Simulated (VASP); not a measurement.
# Rh5Pb6 (a cell with a defect) in VASP: notebook

Runs on Rh5Pb6 (a cell with a defect). Level: PBE. Tasks: single point.

Program: VASP 6.6.1. These are calculated values, not measurements. Logs are shortened: lines on timing, memory, paths and dates and some standing lists are left out, and cuts for length are marked.

## Step 1: The crystal as given

The cell holds a defect, 11 atoms: a = 5.686 Å, b = 5.686 Å, c = 8.869 Å, α = 90.00°, β = 90.00°, γ = 60.00°.

## Step 2: Single point, PBE

The input, INCAR:

```
ALGO = Fast
EDIFF = 1E-6
ENCUT = 520
GGA = PE
ISIF = 2
ISMEAR = -1
LASPH = T
LCHARG = T
LELF = T
LREAL = F
LVHAR = T
LWAVE = F
NBANDS = 90
NELM = 100
PREC = Accurate
SIGMA = 0.1
```

The input, KPOINTS:

```
k-points
0
Gamma
  3 3 2
```

The input, POSCAR:

```
Rh5Pb6
1.0
    2.8432030000      4.9245700000      0.0000000000
   -2.8432030000      4.9245700000      0.0000000000
    0.0000000000      0.0000000000      8.8691100000
Rh Pb
5 6
Direct
    0.4906452298      0.5036618874      0.0005121145
    0.5139843010     -0.0188858458      0.0003663276
   -0.0041772308      0.4649616242      0.0004006039
    0.0419665594      0.5508064136      0.5004329634
    0.5296540597      0.0158912366      0.5005129038
    0.3412203782      0.3285237822      0.2489706408
    0.6676978173      0.6517682477      0.2662698963
   -0.0023367368     -0.0205123648      0.0002766907
    0.3412398909      0.3288309985      0.7520930511
    0.6677326424      0.6516560555      0.7347926680
    0.0110452212      0.0510603028      0.5001228985
```

Potentials or basis: VASP PAW PBE potentials, release 64 (Rh_pv, Pb_d).

Run with:

```console
$ cat potpaw_PBE.64/Rh_pv/POTCAR potpaw_PBE.64/Pb_d/POTCAR > POTCAR
$ mpirun -np 1 vasp_std > vasp.out
```

OUTCAR:

```text
EDIFF = 1E-6
   ENCUT = 520
   GGA = PE
   ISIF = 2
   ISMEAR = -1
   LASPH = T
   LREAL = F
   NELM = 100
   PREC = Accurate

 ion  position               nearest neighbor table
   1  0.491  0.504  0.001-   9 2.72   6 2.72   8 2.76   3 2.77   2 2.78  10 2.85   7 2.85   2 2.91
                             3 2.93   8 2.93
   2  0.514  0.981  0.000-   8 2.75   1 2.78   9 2.79   6 2.79   3 2.84   3 2.85  10 2.86   7 2.86
                             1 2.91   8 2.94
   3  0.996  0.465  0.000-   8 2.76   1 2.77   9 2.79   6 2.79   2 2.84   2 2.85  10 2.86   7 2.86
                             1 2.93   8 2.93
   4  0.042  0.551  0.500-   6 2.70   9 2.71  11 2.76   5 2.79   7 2.82  10 2.82   5 2.92  11 2.93

   5  0.530  0.016  0.501-   6 2.72   9 2.72   7 2.76  10 2.76   4 2.79  11 2.84  11 2.85   4 2.92

   6  0.341  0.329  0.249-   4 2.70   5 2.72   1 2.72   2 2.79   3 2.79   7 3.20   7 3.32   7 3.34
                            11 3.73   8 3.89   8 3.92  11 3.99   8 4.06
   7  0.668  0.652  0.266-   5 2.76   4 2.82   1 2.85   3 2.86   2 2.86   6 3.20   6 3.32   6 3.34
                            11 3.62  11 3.86   8 4.01   8 4.06   8 4.07
   8  0.998  0.979  0.000-   2 2.75   3 2.76   1 2.76   3 2.93   1 2.93   2 2.94   9 3.89   6 3.89
                             9 3.91   6 3.92  10 4.00   7 4.01  10 4.05   7 4.06   9 4.06   6 4.06
   9  0.341  0.329  0.752-   4 2.71   5 2.72   1 2.72   2 2.79   3 2.79  10 3.20  10 3.32  10 3.34
                            11 3.74   8 3.89   8 3.91  11 4.00   8 4.06
  10  0.668  0.652  0.735-   5 2.76   4 2.82   1 2.85   3 2.86   2 2.86   9 3.20   9 3.32   9 3.34
                            11 3.62  11 3.87   8 4.00   8 4.05   8 4.06
  11  0.011  0.051  0.500-   4 2.76   5 2.84   5 2.85   4 2.93   7 3.62  10 3.62   6 3.73   9 3.74
                             7 3.86  10 3.87   6 3.99   9 4.00

  LATTYP: Found a hexagonal cell.
 ALAT       =     5.6864042227
 C/A-ratio  =     1.5597044552

  Lattice vectors:

 A1 = (   2.8432030000,  -4.9245700000,   0.0000000000)
 A2 = (   2.8432030000,   4.9245700000,   0.0000000000)
 A3 = (   0.0000000000,   0.0000000000,   8.8691100000)

Analysis of symmetry for initial positions (statically):
=====================================================================
 Subroutine PRICEL returns:
 Original cell was already a primitive cell.

 Routine SETGRP: Setting up the symmetry group for a
 hexagonal supercell.

 Subroutine GETGRP returns: Found  1 space group operations
 (whereof  1 operations were pure point group operations)
 out of a pool of 24 trial point group operations.

The static configuration has the point symmetry C_1 .

Analysis of symmetry for dynamics (positions and initial velocities):
=====================================================================
 Subroutine PRICEL returns:
 Original cell was already a primitive cell.

 Routine SETGRP: Setting up the symmetry group for a
 hexagonal supercell.

 Subroutine GETGRP returns: Found  1 space group operations
 (whereof  1 operations were pure point group operations)
 out of a pool of 24 trial point group operations.

The dynamic configuration has the point symmetry C_1 .

 Subroutine INISYM returns: Found  1 space group operations
 (whereof  1 operations are pure point group operations),
 and found     1 'primitive' translations

----------------------------------------------------------------------------------------

                                     Primitive cell

  volume of cell :     248.3626

  direct lattice vectors                    reciprocal lattice vectors
     2.843203000  4.924570000  0.000000000     0.175858002  0.101531707  0.000000000
    -2.843203000  4.924570000  0.000000000    -0.175858002  0.101531707  0.000000000
     0.000000000  0.000000000  8.869110000     0.000000000  0.000000000  0.112750885

  length of vectors
     5.686404223  5.686404223  8.869110000     0.203063351  0.203063351  0.112750885

  position of ions in fractional coordinates (direct lattice)
     0.490645230  0.503661887  0.000512114
     0.513984301  0.981114154  0.000366328
     0.995822769  0.464961624  0.000400604
     0.041966559  0.550806414  0.500432963
     0.529654060  0.015891237  0.500512904
     0.341220378  0.328523782  0.248970641
     0.667697817  0.651768248  0.266269896
     0.997663263  0.979487635  0.000276691
     0.341239891  0.328830999  0.752093051
     0.667732642  0.651656055  0.734792668
     0.011045221  0.051060303  0.500122899

  ion indices of the primitive-cell ions
   primitive index   ion index
                 1           1
                 2           2
                 3           3
                 4           4
                 5           5
                 6           6
                 7           7
                 8           8
                 9           9
                10          10
                11          11

----------------------------------------------------------------------------------------

 KPOINTS: k-points

Automatic generation of k-mesh.
 Grid dimensions read from file:
 generate k-points for:    3    3    2

 Generating k-lattice:

  Cartesian coordinates                     Fractional coordinates (reciprocal lattice)
     0.058619334  0.033843902  0.000000000     0.333333333 -0.000000000  0.000000000
    -0.058619334  0.033843902  0.000000000    -0.000000000  0.333333333  0.000000000
     0.000000000  0.000000000  0.056375442     0.000000000  0.000000000  0.500000000

  Length of vectors
     0.067687784  0.067687784  0.056375442

  Shift w.r.t. Gamma in fractional coordinates (k-lattice)
     0.000000000  0.000000000  0.000000000

 Subroutine IBZKPT returns following result:
 ===========================================

 Found     10 irreducible k-points:

 Following reciprocal coordinates:
            Coordinates               Weight
  0.000000  0.000000  0.000000      1.000000
  0.333333  0.000000  0.000000      2.000000
  0.333333  0.333333  0.000000      2.000000
  0.000000  0.333333  0.000000      2.000000
 -0.333333  0.333333  0.000000      2.000000
  0.000000  0.000000  0.500000      1.000000
  0.333333  0.000000  0.500000      2.000000
  0.333333  0.333333  0.500000      2.000000
  0.000000  0.333333  0.500000      2.000000
 -0.333333  0.333333  0.500000      2.000000
   k-points           NKPTS =     10   k-points in BZ     NKDIM =     10   number of bands    NBANDS=     90
   number of dos      NEDOS =    301   number of ions     NIONS =     11
   total plane-waves  NPLWV = 123480
   dimension x,y,z NGX =    42 NGY =   42 NGZ =   70
   dimension x,y,z NGXF=    84 NGYF=   84 NGZF=  140
   ions per type =               5   6
   NGX,Y,Z   is equivalent  to a cutoff of  12.28, 12.28, 13.12 a.u.
   NGXF,Y,Z  is equivalent  to a cutoff of  24.56, 24.56, 26.24 a.u.
 SYSTEM =  unknown system
   PREC   = accura    normal or accurate (medium, high low for compatibility)
   ISTART =      0    job   : 0-new  1-cont  2-samecut
   ICHARG =      2    charge: 1-file 2-atom 10-const
   ISPIN  =      1    spin polarized calculation?
   LNONCOLLINEAR =      F non collinear calculations
   LSORBIT =      F    spin-orbit coupling
   LASPH  =      T    aspherical Exc in radial PAW
   ENCUT  =  520.0 eV  38.22 Ry    6.18 a.u.  10.57 10.57 16.49*2*pi/ulx,y,z
   NELM   =    100;   NELMIN=  2; NELMDL= -5     # of ELM steps
   EDIFF  = 0.1E-05   stopping-criterion for ELM
   LREAL  =      F    real-space projection
   EDIFFG = 0.1E-04   stopping-criterion for IOM
   NSW    =      0    number of steps for IOM
   IBRION =     -1    ionic relax: 0-MD 1-quasi-New 2-CG
   NFREE  =      0    steps in history (QN), initial steepest desc. (CG)
   ISIF   =      2    stress and relaxation
   ISYM   =      2    0-nonsym 1-usesym 2-fastsym
   POTIM  = 0.5000    time-step for ionic-motion
   TEBEG  =    0.0;   TEEND  =   0.0 temperature during run
   PSTRESS=    0.0 pullay stress
   NELECT =     159.0000    total number of electrons
   NUPDOWN=      -1.0000    fix difference up-down
   EMIN   =  10.00;   EMAX   =-10.00  energy-range for DOS
   EFERMI =   0.00;   METHOD = LEGACY
   ISMEAR =    -1;   SIGMA  =   0.10  broadening in eV -4-tet -1-fermi 0-gaus
   EFERMI_NEDOS =   21; number of points for ismear=-14 and -15
   IALGO  =     68    algorithm
   IMIX   =      4    mixing-type and parameters
     AMIX     =   0.40;   BMIX     =  1.00
     AMIX_MAG =   1.60;   BMIX_MAG =  1.00
  volume/ion in A,a.u.               =      22.58       152.37
  Fermi-wavevector in a.u.,A,eV,Ry     =   1.410951  2.666310 27.086227  1.990782
  Thomas-Fermi vector in A             =   2.532852
   LORBIT       =      0    0 simple, 1 ext, 2 COOP (PROOUT), +10 PAW based schemes
   GGA     = PE    functional components
   LHFCALC =     F    Hartree Fock is set to
   AEXX    =    0.0000 exact exchange contribution
   IVDW    =     0    specifies the selected vdW correction
   LEPSILON=     F    determine dielectric tensor
   LRPA    =     F    only Hartree local field effects (RPA)
 non-spin polarized calculation
 RMM-DIIS sequential band-by-band and
  energy-cutoff  :      520.00
  volume of cell :      248.36
 maximum number of plane-waves:      6741
 NGX is ok and might be reduce to    42
   NGX = 21   NGY = 21   NGZ = 33

 number of electron     159.0000018 magnetization

 Free energy of the ion-electron system (eV)
  ---------------------------------------------------
  ext. energy  EPLUGINS =         0.00000000
  ---------------------------------------------------
  free energy    TOTEN  =       -57.80863653 eV

  energy without entropy =      -57.62159036  energy(sigma->0) =      -57.71511345

 E-fermi :   8.3544     XC(G=0): -11.1847

 val. band max:        8.2582000711   @ k =   0.0000   0.3333   0.0000
 cond. band min:       8.3654811267   @ k =   0.0000   0.3333   0.0000
 fundamental gap:      0.1072810556
 Fermi energy:         8.3544121175

 k-point     1 :       0.0000    0.0000    0.0000
  band No.  band energies     occupation
      1     -37.7676      2.00000
      2     -37.7252      2.00000
      3     -37.6114      2.00000
      4     -37.6112      2.00000
      5     -37.5921      2.00000
      6     -37.5656      2.00000
[... 82 lines left out ...]
     89      11.0376      0.00000
     90      11.9152      0.00000

 k-point     2 :       0.3333    0.0000    0.0000
  band No.  band energies     occupation
      1     -37.7331      2.00000
      2     -37.7247      2.00000
      3     -37.6100      2.00000
      4     -37.5989      2.00000
      5     -37.5558      2.00000
      6     -37.5304      2.00000
[... 733 lines left out ...]
     89      12.1746      0.00000
     90      12.6589      0.00000

 k-point    10 :      -0.3333    0.3333    0.5000
  band No.  band energies     occupation
      1     -37.7243      2.00000
      2     -37.6948      2.00000
      3     -37.6100      2.00000
      4     -37.6035      2.00000
      5     -37.5608      2.00000
      6     -37.5304      2.00000
[... 82 lines left out ...]
     89      13.4553      0.00000
     90      13.7768      0.00000

------------------------ aborting loop because EDIFF is reached ----------------------------------------

  FORCE on cell =-STRESS in cart. coord.  units (eV):
  Direction    XX          YY          ZZ          XY          YZ          ZX
  --------------------------------------------------------------------------------------
  -------------------------------------------------------------------------------------
  Total        5.1026509      2.6997306      1.0519585     -0.1143774     -0.0031121     -0.0005726
  in kB       32.9169976     17.4158548      6.7861421     -0.7378442     -0.0200758     -0.0036941
  external PRESSURE =      19.0396649 kB  Pullay stress =       0.0000000 kB

 VOLUME and BASIS-vectors are now :
 -----------------------------------------------------------------------------
  energy-cutoff  :      520.00
  volume of cell :      248.36
      direct lattice vectors                 reciprocal lattice vectors
     2.843203000  4.924570000  0.000000000     0.175858002  0.101531707  0.000000000
    -2.843203000  4.924570000  0.000000000    -0.175858002  0.101531707  0.000000000
     0.000000000  0.000000000  8.869110000     0.000000000  0.000000000  0.112750885

 POSITION                                       TOTAL-FORCE (eV/Angst)
 -----------------------------------------------------------------------------------
     -0.03701      4.89654      0.00454         0.017903      0.077106      0.006567
     -1.32815      7.36272      0.00325        -0.014525      0.083327      0.006035
      1.50935      7.19374      0.00355         0.012042      0.109354      0.006327
     -1.44673      2.91915      4.43840        -0.092623     -0.483440      0.006538
      1.46073      2.68658      4.43910        -0.079371     -0.101701      0.004911
      0.03610      3.29820      2.20815        -0.005654      0.121957      0.027711
      0.04529      6.49780      2.36158         0.000134      0.070752     -0.080298
      0.05168      9.73662      0.00245         0.000870      0.090927      0.003516
      0.03528      3.29981      6.67040        -0.002465      0.111834     -0.051235
      0.04571      6.49742      6.51696        -0.002092      0.078271      0.065593
     -0.11377      0.30584      4.43565         0.165781     -0.158388      0.004336
 -----------------------------------------------------------------------------------
    total drift:                               -0.000732      0.000063     -0.000433

  FREE ENERGIE OF THE ION-ELECTRON SYSTEM (eV)
  ---------------------------------------------------
  free  energy   TOTEN  =       -57.8086365311 eV

  energy  without entropy=      -57.6215903620  energy(sigma->0) =      -57.71511345
```

Run time: 6.7 min. Hardware: 1 thread of Intel Xeon Platinum 8259CL at 2.50GHz (Skylake/Cascade Lake), shared host; peak memory 0.43 GiB.

What came out:

```
Free energy            : -57.8086 eV
Pressure               : 1.9 GPa
Largest force          : 0.492 eV/Å
Band gap on the k mesh : none (metal or under the smearing width)
```

Forces in eV/Å, atoms in the order of the input:
```
Rh   0.018  0.077  0.007
Rh  -0.015  0.083  0.006
Rh   0.012  0.109  0.006
Rh  -0.093 -0.483  0.007
Rh  -0.079 -0.102  0.005
Pb  -0.006  0.122  0.028
Pb   0.000  0.071 -0.080
Pb   0.001  0.091  0.004
Pb  -0.002  0.112 -0.051
Pb  -0.002  0.078  0.066
Pb   0.166 -0.158  0.004
```

Levels at points of the mesh, in eV from the Fermi level:
| k point | band 77 | band 78 | band 79 | band 80 | band 81 | band 82 |
| --- | --- | --- | --- | --- | --- | --- |
| (0.00, 0.00, 0.00) | -0.79 | -0.77 | -0.54 | -0.47 | -0.26 | -0.15 |
| (0.00, 0.00, 0.50) | -0.76 | -0.68 | -0.61 | -0.51 | 0.14 | 0.17 |

Caveat: the k mesh is coarse (spacing up to 0.43 Å⁻¹), so the values aren't converged.

## Step 3: Single point, PBE

The input, INCAR:

```
PREC = Accurate ; ENCUT = 520
EDIFF = 1E-6 ; ISMEAR = -1
SIGMA = 0.1 ; LREAL = F
LASPH = T ; NELM = 100
ALGO = Fast ; ISIF = 2
LWAVE = F ; LCHARG = F
GGA = PE ; NBANDS = 90
```

The input, KPOINTS:

```
Automatic mesh
0
Gamma
  3 3 2
```

The input, POSCAR:

```
Rh5Pb6
1.0
    2.8432030000      4.9245700000      0.0000000000
   -2.8432030000      4.9245700000      0.0000000000
    0.0000000000      0.0000000000      8.8691100000
Rh Pb
5 6
Direct
    0.4841998321      0.5180036090      0.0002641753
    0.5195966888      0.0014701252      0.0002914610
    0.0007397014      0.4826746881      0.0003534740
   -0.0004265215      0.4954979693      0.5002914610
    0.5064802101      0.0025049399      0.5003763625
    0.3385398039      0.3408945426      0.2560590634
    0.6611692739      0.6637114771      0.2560463226
    0.0015759669      0.0006583398      0.0004843778
    0.3383653642      0.3409536423      0.7445898179
    0.6612464615      0.6636511438      0.7445854206
    0.0046864048     -0.0026799352      0.5000942597
```

Potentials or basis: VASP PAW PBE potentials, release 64 (Rh_pv, Pb_d).

Run with:

```console
$ cat potpaw_PBE.64/Rh_pv/POTCAR potpaw_PBE.64/Pb_d/POTCAR > POTCAR
$ mpirun -np 1 vasp_std > vasp.out
```

Wall time 6.7 min (1 thread of Intel Xeon Platinum 8259CL at 2.50GHz (Skylake/Cascade Lake), shared host); peak memory 0.44 GiB.

Results (log left out):

| Quantity | Value |
| --- | --- |
| Free energy | -58.0182 eV |
| Pressure | 2.1 GPa |
| Largest force | 0.009 eV/Å |
| Band gap on the k mesh | none (metal or under the smearing width) |

Forces in eV/Å, atoms in the order of the input:
```
Rh  -0.008 -0.001  0.001
Rh   0.002  0.002  0.001
Rh   0.003 -0.004  0.000
Rh  -0.002  0.003  0.001
Rh  -0.002 -0.003 -0.002
Pb   0.000  0.000  0.000
Pb   0.001  0.000  0.000
Pb  -0.003  0.000  0.000
Pb   0.001  0.000  0.000
Pb   0.000  0.000  0.000
Pb   0.009  0.001  0.000
```

Stress tensor (GPa, compression positive):
```
3.40 0.00 0.00
0.00 2.12 0.00
0.00 0.00 0.65
```

Levels at points of the mesh, in eV from the Fermi level:
```csv
k point,band 75,band 76,band 77,band 78,band 79,band 80,band 81,band 82,band 83,band 84
"(0.00, 0.00, 0.00)",-0.95,-0.81,-0.80,-0.73,-0.60,-0.52,-0.26,-0.25,-0.16,0.10
"(0.00, 0.00, 0.50)",-0.88,-0.88,-0.86,-0.60,-0.60,-0.45,0.10,0.12,0.54,0.93
```

Caveat: the k mesh is coarse (spacing up to 0.43 Å⁻¹), so the values aren't converged.
